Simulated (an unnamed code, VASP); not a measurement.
# Ba3Cr2O8: VASP beside the unnamed code

One calculation is typed for both programs; each brings its own data sets and cutoff. How far apart do they land? The cell is taken from a series of VASP runs on this material, whose earlier steps may have relaxed, scaled or displaced it; both programs get it as it stands.

Calculated with the unnamed code; plane waves, with VASP 6.6.1 beside it; single point at PBE, DFT+U.

In doubt: warnings of the run leave room for a lower electronic state, so energies may not be the lowest and differences between runs may mislead.

## (1) The starting structure

It takes space group R-3m (No. 166, trigonal). The conventional cell has a = 5.745 Å, b = 5.745 Å, c = 21.388 Å, α = 90.00°, β = 90.00°, γ = 120.00°. Nearest to Ba lie 12 O at 2.76 to 3.32 Å. Nearest to Ba lie 10 O at 2.63 to 2.93 Å. Nearest to Cr lie 4 O at 1.68 to 1.71 Å. Nearest to O lie 1 Cr at 1.71 Å and 4 Ba at 2.76 to 2.93 Å. O has 1 Cr at 1.68 Å and 4 Ba at 2.63 to 3.32 Å nearest. Farther neighbours and most contacts between anions are not listed.

## (2) VASP: single point, PBE, DFT+U

A single point gives forces, pressure and levels at one fixed geometry, so differences don't come from the geometry; what else differs is listed under the comparison.

Lines of VASP's logs that name or quote its potential files are left out.

File INCAR:

```
SYSTEM = Ba3Cr2O8
PREC = Normal
ENCUT = 480
EDIFF = 1E-06
NELM = 150
ISMEAR = -1
SIGMA = 0.05
LREAL = .FALSE.
ALGO = Normal
GGA = PE
NBANDS = 62
ISPIN = 2
MAGMOM = 0 0 0 3 -3 0 0 0 0 0 0 0 0
LDAU = .TRUE.
LDAUTYPE = 2
LDAUL = -1 2 -1
LDAUU = 0 3.5 0
LDAUJ = 0 0 0
LDAUPRINT = 1
LASPH = .TRUE.
LMAXMIX = 4
LORBIT = 11
LWAVE = .FALSE.
LCHARG = .TRUE.
KPAR = 4
AMIX = 0.2
BMIX = 1E-04
AMIX_MAG = 0.8
BMIX_MAG = 1E-04
```

File POSCAR:

```
Ba3Cr2O8
1.0
    2.8725000000      1.6584386482      7.1294333333
   -2.8725000000      1.6584386482      7.1294333333
    0.0000000000     -3.3168772965      7.1294333333
Ba Cr O
3 2 8
Direct
    0.0000000000      0.0000000000      0.0000000000
    0.2059240000      0.2059240000      0.2059240000
    0.7940760000      0.7940760000      0.7940760000
    0.4070420000      0.4070420000      0.4070420000
    0.5929580000      0.5929580000      0.5929580000
    0.7270300000      0.2420700000      0.7270300000
    0.7270300000      0.7270300000      0.2420700000
    0.2420700000      0.7270300000      0.7270300000
    0.2729700000      0.7579300000      0.2729700000
    0.7579300000      0.2729700000      0.2729700000
    0.2729700000      0.2729700000      0.7579300000
    0.3287200000      0.3287200000      0.3287200000
    0.6712800000      0.6712800000      0.6712800000
```

File KPOINTS:

```
Automatic mesh
0
Gamma
6 6 6
0 0 0
```

PAW data sets: Ba_sv, Cr_pv and O (PBE family, release 64).

On the command line:

```
mpirun -np 4 vasp_std
```

Numbers of over 12 decimals in the logs are rounded to 6 here.

The program printed:

```text
[banner, memory and clock lines left out]
running    4 mpi-ranks, on    1 nodes
 distrk:  each k-point on    1 cores,    4 groups
 distr:  one band on    1 cores,    1 groups

 POSCAR found type information on POSCAR BaCrO
 POSCAR found :  3 types and      13 ions
 LDA part: xc-table for (Slater+PW92), standard interpolation
 POSCAR, INCAR and KPOINTS ok, starting setup
 FFT: planning ... GRIDC
 FFT: planning ... GRID_SOFT
 FFT: planning ... GRID
 WAVECAR not read
 entering main loop
       N       E                     dE             d eps       ncg     rms          rms(c)
DAV:   1     0.102674408891E+04    0.10267E+04   -0.51830E+04  8176   0.153E+03
DAV:   2    -0.936786482902E+01   -0.10361E+04   -0.10013E+04  9880   0.405E+02
DAV:   3    -0.111610661159E+03   -0.10224E+03   -0.10154E+03  9682   0.139E+02
DAV:   4    -0.115175855481E+03   -0.35652E+01   -0.35379E+01 11080   0.244E+01
DAV:   5    -0.115315965229E+03   -0.14011E+00   -0.13990E+00 12144   0.445E+00    0.635E+01
DAV:   6    -0.879773865725E+02    0.27339E+02   -0.10620E+02 11230   0.594E+01    0.200E+01
DAV:   7    -0.890753967789E+02   -0.10980E+01   -0.24455E+01 11000   0.212E+01    0.213E+01
DAV:   8    -0.888996740138E+02    0.17572E+00   -0.16845E+00 11128   0.850E+00    0.122E+01
DAV:   9    -0.892925448499E+02   -0.39287E+00   -0.14866E+00 10458   0.117E+01    0.759E+00
DAV:  10    -0.889070589121E+02    0.38549E+00   -0.44456E-01 10154   0.719E+00    0.117E+00
DAV:  11    -0.888970956051E+02    0.99633E-02   -0.55450E-02 10710   0.148E+00    0.433E-01
DAV:  12    -0.888985369361E+02   -0.14413E-02   -0.25438E-02 11130   0.826E-01    0.303E-01
DAV:  13    -0.888979033304E+02    0.63361E-03   -0.26667E-03 10836   0.364E-01    0.170E-01
DAV:  14    -0.888980457707E+02   -0.14244E-03   -0.18037E-03  9330   0.226E-01    0.705E-02
DAV:  15    -0.888980133014E+02    0.32469E-04   -0.22891E-04 10568   0.894E-02    0.587E-02
DAV:  16    -0.888980123049E+02    0.99656E-06   -0.64642E-05 10868   0.406E-02    0.332E-02
DAV:  17    -0.888980069559E+02    0.53490E-05   -0.42316E-05 10920   0.373E-02    0.964E-03
DAV:  18    -0.888980069607E+02   -0.47567E-08   -0.63256E-06  8836   0.134E-02
   1 F= -.88898007E+02 E0= -.88855935E+02  d E =-.841435E-01  mag=    -0.0000
```

Parts of OUTCAR (step 2):

```text
ion  position               nearest neighbor table
   1  0.000  0.000  0.000-   7 2.76  11 2.76   8 2.76   9 2.76  10 2.76   6 2.76  13 3.32  12 3.32
                            13 3.32  13 3.32  12 3.32  12 3.32   4 3.67   5 3.67   4 3.67   5 3.67
   2  0.206  0.206  0.206-  12 2.63  10 2.82   9 2.82  11 2.82   6 2.93   8 2.93   6 2.93   8 2.93
                             7 2.93   7 2.93   5 3.51   5 3.51   5 3.51   3 3.72   3 3.72   3 3.72
   3  0.794  0.794  0.794-  13 2.63   8 2.82   6 2.82   7 2.82  10 2.93   9 2.93   9 2.93  10 2.93
                            11 2.93  11 2.93   4 3.51   4 3.51   4 3.51   2 3.72   2 3.72   2 3.72
   4  0.407  0.407  0.407-  12 1.68  11 1.71   9 1.71  10 1.71   3 3.51   3 3.51   3 3.51   1 3.67
                             1 3.67   1 3.67
   5  0.593  0.593  0.593-  13 1.68   7 1.71   8 1.71   6 1.71   2 3.51   2 3.51   2 3.51   1 3.67
                             1 3.67   1 3.67
   6  0.727  0.242  0.727-   5 1.71   1 2.76   3 2.82   2 2.93   2 2.93
   7  0.727  0.727  0.242-   5 1.71   1 2.76   3 2.82   2 2.93   2 2.93
   8  0.242  0.727  0.727-   5 1.71   1 2.76   3 2.82   2 2.93   2 2.93
   9  0.273  0.758  0.273-   4 1.71   1 2.76   2 2.82   3 2.93   3 2.93
  10  0.758  0.273  0.273-   4 1.71   1 2.76   2 2.82   3 2.93   3 2.93
  11  0.273  0.273  0.758-   4 1.71   1 2.76   2 2.82   3 2.93   3 2.93
  12  0.329  0.329  0.329-   4 1.68   2 2.63   1 3.32   1 3.32   1 3.32
  13  0.671  0.671  0.671-   5 1.68   3 2.63   1 3.32   1 3.32   1 3.32

  LATTYP: Found a trigonal (rhomboedric) cell.
 ALAT       =     7.8632369069
 COS(alpha) =     0.7331007524

 Subroutine GETGRP returns: Found 12 space group operations
 (whereof 12 operations were pure point group operations)

The static configuration has the point symmetry D_3d.

 Found     32 irreducible k-points:

   k-points           NKPTS =     32   k-points in BZ     NKDIM =     32   number of bands    NBANDS=     62

   dimension x,y,z NGX =    42 NGY =   42 NGZ =   42
   dimension x,y,z NGXF=    84 NGYF=   84 NGZF=   84

   ENCUT  =  480.0 eV  35.28 Ry    5.94 a.u.  14.05 14.05 14.05*2*pi/ulx,y,z

   NELECT =     102.0000    total number of electrons

 k-points in reciprocal lattice and weights: Automatic mesh
   0.00000000  0.00000000  0.00000000       0.005
   0.16666667  0.00000000 -0.00000000       0.028
   0.33333333  0.00000000  0.00000000       0.028
   0.50000000  0.00000000  0.00000000       0.014
   0.16666667  0.16666667 -0.00000000       0.028
   0.33333333  0.16666667  0.00000000       0.056
   0.50000000  0.16666667  0.00000000       0.056
  -0.33333333  0.16666667 -0.00000000       0.056
  -0.16666667  0.16666667  0.00000000       0.028
[...]
-0.33333333  0.50000000  0.33333333       0.028
   0.50000000  0.50000000  0.50000000       0.005

atom =   4  type =  2  l = 2

 onsite density matrix

spin component  1

  0.5686  0.0000  0.0000 -0.1228 -0.0000
  0.0000  0.5993 -0.0000  0.0000 -0.1228
  0.0000 -0.0000  0.4712 -0.0000 -0.0000
 -0.1228  0.0000 -0.0000  0.5993 -0.0000
 -0.0000 -0.1228 -0.0000 -0.0000  0.5686

spin component  2

  0.3319 -0.0000 -0.0000  0.0957  0.0000
 -0.0000  0.2926 -0.0000 -0.0000  0.0957
 -0.0000 -0.0000  0.4218 -0.0000 -0.0000
  0.0957 -0.0000 -0.0000  0.2926  0.0000
  0.0000  0.0957 -0.0000  0.0000  0.3319

 occupancies and eigenvectors

  o =  0.2146  v =  0.0000  0.0000  0.0000  0.0000  0.0000  0.0000 -0.7749  0.0000 -0.0000  0.6321      0.0000  0.0000  0.0000  0.0000  0.0000  0.0000  0.0000  0.0000  0.0000  0.0000
  o =  0.2146  v =  0.0000  0.0000  0.0000  0.0000  0.0000  0.6321  0.0000  0.0000 -0.7749 -0.0000      0.0000  0.0000  0.0000  0.0000  0.0000  0.0000  0.0000  0.0000  0.0000  0.0000
  o =  0.4099  v =  0.0000  0.0000  0.0000  0.0000  0.0000 -0.7749  0.0000  0.0000 -0.6321 -0.0000      0.0000  0.0000  0.0000  0.0000  0.0000  0.0000  0.0000  0.0000  0.0000  0.0000
[...]
o =  0.7077  v =  0.0000  0.0000  0.0000  0.0000  0.0000  0.0000  0.7497  0.0000 -0.0000 -0.6618      0.0000  0.0000  0.0000  0.0000  0.0000  0.0000  0.0000  0.0000  0.0000  0.0000
  o =  0.7077  v =  0.0000  0.0000  0.0000  0.0000  0.0000  0.6618 -0.0000  0.0000 -0.7497 -0.0000      0.0000  0.0000  0.0000  0.0000  0.0000  0.0000  0.0000  0.0000  0.0000  0.0000

 average (electrostatic) potential at core
       1 -35.4221       2 -35.5341       3 -35.5341       4 -74.6719       5 -74.6719
       6 -71.9681       7 -71.9681       8 -71.9681       9 -71.9681      10 -71.9681
      11 -71.9681      12 -72.0452      13 -72.0452

 E-fermi :   3.5310

 spin component 1
 k-point     1 :       0.0000    0.0000    0.0000
  band No.  band energies     occupation
    ...
     48       0.9924      1.00000
     49       1.0293      1.00000
     50       1.2318      1.00000
     51       3.5208      0.55064
     52       3.5208      0.55064
     53       5.7959      0.00000
     54       5.7959      0.00000
     55       5.9293      0.00000
     56       6.0468      0.00000
     57       6.0468      0.00000
    ...

 k-point     2 :       0.1667    0.0000   -0.0000
  band No.  band energies     occupation
    ...
     47       0.9740      1.00000
     48       1.0006      1.00000
     49       1.0304      1.00000
     50       1.1428      1.00000
     51       3.4887      0.69959
     52       3.5744      0.29584
     53       5.7422      0.00000
     54       5.8445      0.00000
     55       5.8744      0.00000
     56       5.9600      0.00000
    ...

 k-point     3 :       0.3333    0.0000    0.0000
  band No.  band energies     occupation
    ...
     47       0.8752      1.00000
     48       0.9903      1.00000
     49       1.0790      1.00000
     50       1.1149      1.00000
     51       3.4263      0.89033
     52       3.6691      0.05944
     53       5.5616      0.00000
     54       5.7439      0.00000
     55       5.8197      0.00000
     56       5.9095      0.00000
    ...

 k-point     4 :       0.5000    0.0000    0.0000
  band No.  band energies     occupation
    ...
     47       0.8497      1.00000
     48       0.9924      1.00000
     49       1.1232      1.00000
     50       1.1245      1.00000
     51       3.3962      0.93678
     52       3.7128      0.02568
     53       5.4420      0.00000
     54       5.7473      0.00000
     55       5.7735      0.00000
     56       5.8659      0.00000
    ...

 k-point     5 :       0.1667    0.1667   -0.0000
  band No.  band energies     occupation
    ...
     47       0.9132      1.00000
     48       1.0530      1.00000
     49       1.0573      1.00000
     50       1.1437      1.00000
     51       3.5023      0.63960
     52       3.5562      0.37644
     53       5.7276      0.00000
     54       5.8491      0.00000
     55       5.8721      0.00000
     56       5.9357      0.00000
    ...

 k-point     6 :       0.3333    0.1667    0.0000
  band No.  band energies     occupation
    ...
     47       0.8973      1.00000
     48       0.9901      1.00000
     49       1.0679      1.00000
     50       1.1101      1.00000
     51       3.4569      0.81499
     52       3.6199      0.14451
     53       5.6074      0.00000
     54       5.7709      0.00000
     55       5.8201      0.00000
     56       5.9155      0.00000
    ...

  Total        5.0852444      5.0852444      7.1578278     -0.0000000     -0.0000000      0.0000000
  in kB       39.9812810     39.9812810     56.2763755     -0.0000000     -0.0000000      0.0000000
  external PRESSURE =      45.4129792 kB  Pullay stress =       0.0000000 kB

  energy-cutoff  :      480.00
  volume of cell :      203.78
      direct lattice vectors                 reciprocal lattice vectors
     2.872500000  1.658438648  7.129433333     0.174064404  0.100496130  0.046754534
    -2.872500000  1.658438648  7.129433333    -0.174064404  0.100496130  0.046754534
     0.000000000 -3.316877296  7.129433333     0.000000000 -0.200992261  0.046754534

 POSITION                                       TOTAL-FORCE (eV/Angst)
 -----------------------------------------------------------------------------------
      0.00000      0.00000      0.00000        -0.000000     -0.000000     -0.000000
      0.00000     -0.00000      4.40436        -0.000000      0.000000     -0.008790
      0.00000     -0.00000     16.98394        -0.000000     -0.000000      0.008790
      0.00000     -0.00000      8.70594        -0.000000     -0.000000      0.458818
      0.00000     -0.00000     12.68236        -0.000000      0.000000     -0.458818
      1.39305     -0.80428     12.09245         0.347762     -0.200781     -0.144774
      0.00000      1.60855     12.09245        -0.000000      0.401561     -0.144774
     -1.39305     -0.80428     12.09245        -0.347762     -0.200781     -0.144774
     -1.39305      0.80428      9.29585        -0.347762      0.200781      0.144774
      1.39305      0.80428      9.29585         0.347762      0.200781      0.144774
      0.00000     -1.60855      9.29585        -0.000000     -0.401561      0.144774
      0.00000     -0.00000      7.03076        -0.000000      0.000000     -0.884669
      0.00000     -0.00000     14.35754        -0.000000     -0.000000      0.884669
 -----------------------------------------------------------------------------------
    total drift:                               -0.000000     -0.000000      0.000000

  FREE ENERGIE OF THE ION-ELECTRON SYSTEM (eV)
  ---------------------------------------------------
  free  energy   TOTEN  =       -88.8980069607 eV

  energy  without entropy=      -88.8138634907  energy(sigma->0) =      -88.85593523

 total charge
# of ion       s       p       d       tot
------------------------------------------
    1        1.996   5.634   0.242   7.873
    2        2.000   5.635   0.267   7.902
    3        2.000   5.635   0.267   7.902
    4        0.514   6.614   4.421  11.549
    5        0.514   6.614   4.421  11.549
    6        1.582   3.427   0.000   5.009
    7        1.582   3.427   0.000   5.009
    8        1.582   3.427   0.000   5.009
    9        1.582   3.427   0.000   5.009
   10        1.582   3.427   0.000   5.009
   11        1.582   3.427   0.000   5.009
   12        1.586   3.416   0.000   5.002
   13        1.586   3.416   0.000   5.002
--------------------------------------------------
tot         19.686  57.526   9.618  86.830

 magnetization (x)
# of ion       s       p       d       tot
------------------------------------------
    1        0.000   0.000   0.000   0.000
    2       -0.001   0.001   0.001   0.001
    3        0.001  -0.001  -0.001  -0.001
    4        0.007   0.008   1.136   1.151
    5       -0.007  -0.008  -1.136  -1.151
    6        0.001   0.040   0.000   0.041
    7        0.001   0.040   0.000   0.041
    8        0.001   0.040   0.000   0.041
    9       -0.001  -0.040   0.000  -0.041
   10       -0.001  -0.040   0.000  -0.041
   11       -0.001  -0.040   0.000  -0.041
   12       -0.001  -0.049   0.000  -0.050
   13        0.001   0.049   0.000   0.050
--------------------------------------------------
tot          0.000   0.000   0.000   0.000

[... 1 further part left out ...]
```

Harder data sets than Ba_sv exist (the GW ones), and pressures, volumes and forces can shift noticeably with them.

(Continued in part 2 of 2.)

[Lines on the potential files, build, host, timing and source positions are cut from VASP's logs without a mark.]

[Logs are printed without paths, hosts, clocks, repeated set-up lines and the standing remarks that a program may print on its own settings, such as how far it seeks lower states.]

[Hosts, paths, dates, database ids (printed as entryN), source tags and the programs' standing remarks are cut or masked in the printed files.]
